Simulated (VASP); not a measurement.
Ti2CCl2 in VASP: the effect of Hubbard term

The system is Ti2CCl2, a slab with vacuum.

```
Cl Ti C
1.0
     3.23380    0.00000    0.00000
    -1.61690    2.80055    0.00000
     0.00000    0.00000   29.80658
Cl Ti C
4 4 2
Cartesian
  0.0000 1.8670 7.5000
  1.6169 0.9335 13.0496
  0.0000 1.8670 16.7570
  1.6169 0.9335 22.3066
  1.6169 0.9335 9.1869
  0.0000 1.8670 11.3627
  1.6169 0.9335 18.4439
  0.0000 1.8670 20.6197
  0.0000 0.0000 10.2748
  0.0000 0.0000 19.5318
```

Alike in all runs:

- Program: VASP 6.6.1
- Task: single point
- Functional: PBEsol
- Potentials or basis: VASP PAW PBE potentials, release 64 (Cl, Ti_sv, C)
- Cutoff: 520 eV
- k mesh: 7 × 7 × 1
- Occupations: fermi-dirac, width 0.05 eV
- Spin: no spin polarisation
- Dipole correction: yes
- Further INCAR settings: ALGO = Normal; EDIFF = 1e-06; NBANDS = 53

| Hubbard term | largest force (eV/Å) |
| --- | --- |
| none | 0.43 |
| Ti d U = 2 eV | 0.29 |
| Ti d U = 3 eV | 0.35 |
| Ti d U = 4 eV | 0.40 |
| Ti d U = 5 eV | 0.46 |
| Ti d U = 6 eV | 0.52 |
| Ti d U = 8 eV | ? |

Question: What does the run with Hubbard term Ti d U = 8 eV give?

Answer: Largest force 0.65 eV/Å.

Worked out: The largest force follows no smooth curve through the other rows.

Caveats: the PAW data sets were made with another functional, which shifts forces and pressure a little; U without spin polarisation on a metal has little footing (some runs).

Wall times with 10 atoms in the input: PBEsol+U single point (6 runs), 2.5 to 2.6 min each; PBEsol single point, 3 min. They ran on one MPI rank of Intel Xeon Platinum 8375C (Ice Lake). Launch command: `mpirun -np 1 vasp_std > vasp.out`. This isn't a like-for-like benchmark. The hosts were shared with other jobs.
